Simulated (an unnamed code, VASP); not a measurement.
# HfMg3: VASP beside the unnamed code

```
Hf Mg
1.0
     3.02573    0.00000    0.00000
     0.00000    5.08932    0.00000
     0.00000    0.00000    5.79351
Hf Mg
1 3
Direct
  0.50000 0.00000 0.15988
  0.50000 0.50000 0.84918
  0.00000 0.50000 0.33285
  0.00000 0.00000 0.65809
```

The cell comes from a database or a generator and needn't be the stable form of this composition.

Alike in both runs: task single point; functional PBEsol; k mesh 9 × 5 × 5; occupations gaussian, width 0.1 eV; no spin polarisation.

```csv
,VASP,unnamed code
version,VASP 6.6.1,unnamed code
potentials or method,"VASP PAW PBE potentials, release 54 (Hf_pv, Mg)",unnamed-code PAW
plane-wave cutoff (eV),520,420
valence electrons in the cell,16,56
```

VASP gave:

```
gap on the k mesh at the Fermi level (eV)       : none
pressure (GPa)                                  : -1.4
largest component of the traceless stress (GPa) : 0.60
rms of the force components (eV/Å)              : 0.041
```

Q: Estimate the unnamed code's values.

A: gap on the k mesh at the Fermi level (eV): none; pressure (GPa): -1.3; largest component of the traceless stress (GPa): 0.56; rms of the force components (eV/Å): 0.041.

Atom by atom the forces differ by 0.001 eV/Å (rms over components). A gap of «none» marks a metal or a gap that the smearing closes. The two sets of potentials don't hold the same shells in valence.

Caveats: the PAW data sets were made with another functional, which shifts forces and pressure a little (VASP); the PAW data sets come from PBE, with cores solved anew for the run's functional, which leaves a small shift of forces and pressure (unnamed code). The runs have no spin-orbit coupling, so splittings on Hf are missing.

Time and hardware:

|  | VASP | unnamed code |
| --- | --- | --- |
| wall time | not given | 4.7 s |
| run on | 1 core | 2 threads |
| processor | Intel Xeon Platinum 8259CL (Skylake/Cascade Lake) | Arm Neoverse V2 |
| launch command | `python run.py` | `dft run input.yaml --threads 2 --pin off --max-ram 5632MiB --backend cpu --events-out ev --progress --plain --runs-dir out` |

Each run was timed once on a shared host, so it is rough. A time includes anything else that the run computed. The unnamed code was a development build.
